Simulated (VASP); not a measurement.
A run of VASP 6.6.1:

Contents of POSCAR:

```
VRu
1.0
    2.9900000000      0.0000000000      0.0000000000
    0.0000000000      2.9900000000      0.0000000000
    0.0000000000      0.0000000000      2.9900000000
Ru V
1 1
Direct
    0.0000000000      0.0000000000      0.0000000000
    0.5000000000      0.5000000000      0.5000000000
```

Contents of INCAR.step1:

```
SYSTEM = VRu
PREC = Accurate
ENCUT = 520
EDIFF = 1E-7
ISMEAR = -1
SIGMA = 0.05
LREAL = .False.
LASPH = .True.
NELM = 120
ALGO = Normal
ISIF = 2
LWAVE = .False.
LCHARG = .True.
ISPIN = 2
MAGMOM = 1 2
LORBIT = 11
LMAXMIX = 4
GGA = PS
NBANDS = 24
```

File KPOINTS.step1:

```
Automatic mesh
0
Gamma
  7 7 7
  0 0 0
```

INCAR.step2

```
SYSTEM = VRu
PREC = Accurate
ENCUT = 520
EDIFF = 1E-7
ISMEAR = 0
SIGMA = 0.05
LREAL = .False.
LASPH = .True.
NELM = 120
ALGO = Normal
ISIF = 2
LWAVE = .False.
LCHARG = .False.
ISPIN = 2
MAGMOM = 1 2
LORBIT = 11
LMAXMIX = 4
GGA = PS
NBANDS = 24
ICHARG = 11
```

Contents of KPOINTS.step2:

```
path GXMGRX,MR
15
line-mode
reciprocal
 0.0000000000  0.0000000000  0.0000000000  G
 0.0000000000  0.5000000000  0.0000000000  X

 0.0000000000  0.5000000000  0.0000000000  X
 0.5000000000  0.5000000000  0.0000000000  M

 0.5000000000  0.5000000000  0.0000000000  M
 0.0000000000  0.0000000000  0.0000000000  G

 0.0000000000  0.0000000000  0.0000000000  G
 0.5000000000  0.5000000000  0.5000000000  R

 0.5000000000  0.5000000000  0.5000000000  R
 0.0000000000  0.5000000000  0.0000000000  X

 0.5000000000  0.5000000000  0.0000000000  M
 0.5000000000  0.5000000000  0.5000000000  R
```

Potentials or basis: VASP PAW PBE potentials, release 64 (Ru_pv, V_sv).

Launch:

```bash
$ cat potpaw_PBE.64/Ru_pv/POTCAR potpaw_PBE.64/V_sv/POTCAR > POTCAR
$ cp INCAR.step1 INCAR
$ cp KPOINTS.step1 KPOINTS
$ mpirun -np 1 vasp_std > vasp.out
$ cp INCAR.step2 INCAR
$ cp KPOINTS.step2 KPOINTS
$ mpirun -np 1 vasp_std > vasp.out
```

Hardware: 1 thread of Intel(R) Xeon(R) 6975P-C (Granite Rapids), on a shared host.

Estimate the wall time of this run.

It took 29 s on 1 thread of Intel(R) Xeon(R) 6975P-C (Granite Rapids) (shared host), peak memory 0.21 GiB. Counts: scf iterations 8, k points 90.
